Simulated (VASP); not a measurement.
# HfPd2: single point with PBE

Crystal: HfPd2.

```
Hf Pd
1.0
    -1.69963    1.69963    4.35709
     1.69963   -1.69963    4.35709
     1.69963    1.69963   -4.35709
Hf Pd
1 2
Direct
  0.99378 0.99719 0.98525
  0.67032 0.67133 0.01719
  0.34110 0.33671 0.99705
```

The cell comes from a database or a generator and needn't be the stable form of this composition.

The cell isn't the ideal one: atoms moved at random, drawn with an rms of 0.05 Å.

```json
{
 "Program": "VASP 6.6.1",
 "Task": "single point",
 "Functional": "PBE",
 "Potentials or basis": "VASP PAW PBE potentials, release 64 (Hf_pv, Pd)",
 "Cutoff": "520 eV",
 "k mesh": "11 × 11 × 11",
 "Occupations": "fermi-dirac, width 0.05 eV",
 "Spin": "no spin polarisation"
}
```

The pressure is 3.9 GPa and the largest force is 0.378 eV/Å. The band gap on the k mesh is none (metal or under the smearing width).

Forces on the atoms (eV/Å):
```
Hf   0.192  0.304 -0.118
Pd  -0.257 -0.248  0.122
Pd   0.065 -0.056 -0.005
```

Stress tensor (GPa, compression positive):
```
 3.91  0.16 -0.02
 0.16  3.90 -0.03
-0.02 -0.03  3.80
```

Levels at points of the mesh, in eV from the Fermi level:
| k point | band 12 | band 13 | band 14 | band 15 | band 16 | band 17 | band 18 | band 19 |
| --- | --- | --- | --- | --- | --- | --- | --- | --- |
| (0.00, 0.00, 0.00) | -2.52 | -2.52 | -1.62 | -0.68 | 1.49 | 1.98 | 2.00 | 4.50 |

Run time: 24 min on 1 thread of Intel(R) Xeon(R) Platinum 8488C (Sapphire Rapids) (shared host), peak memory 0.81 GiB.

Spin-orbit coupling is left out, which matters for the levels of Hf.
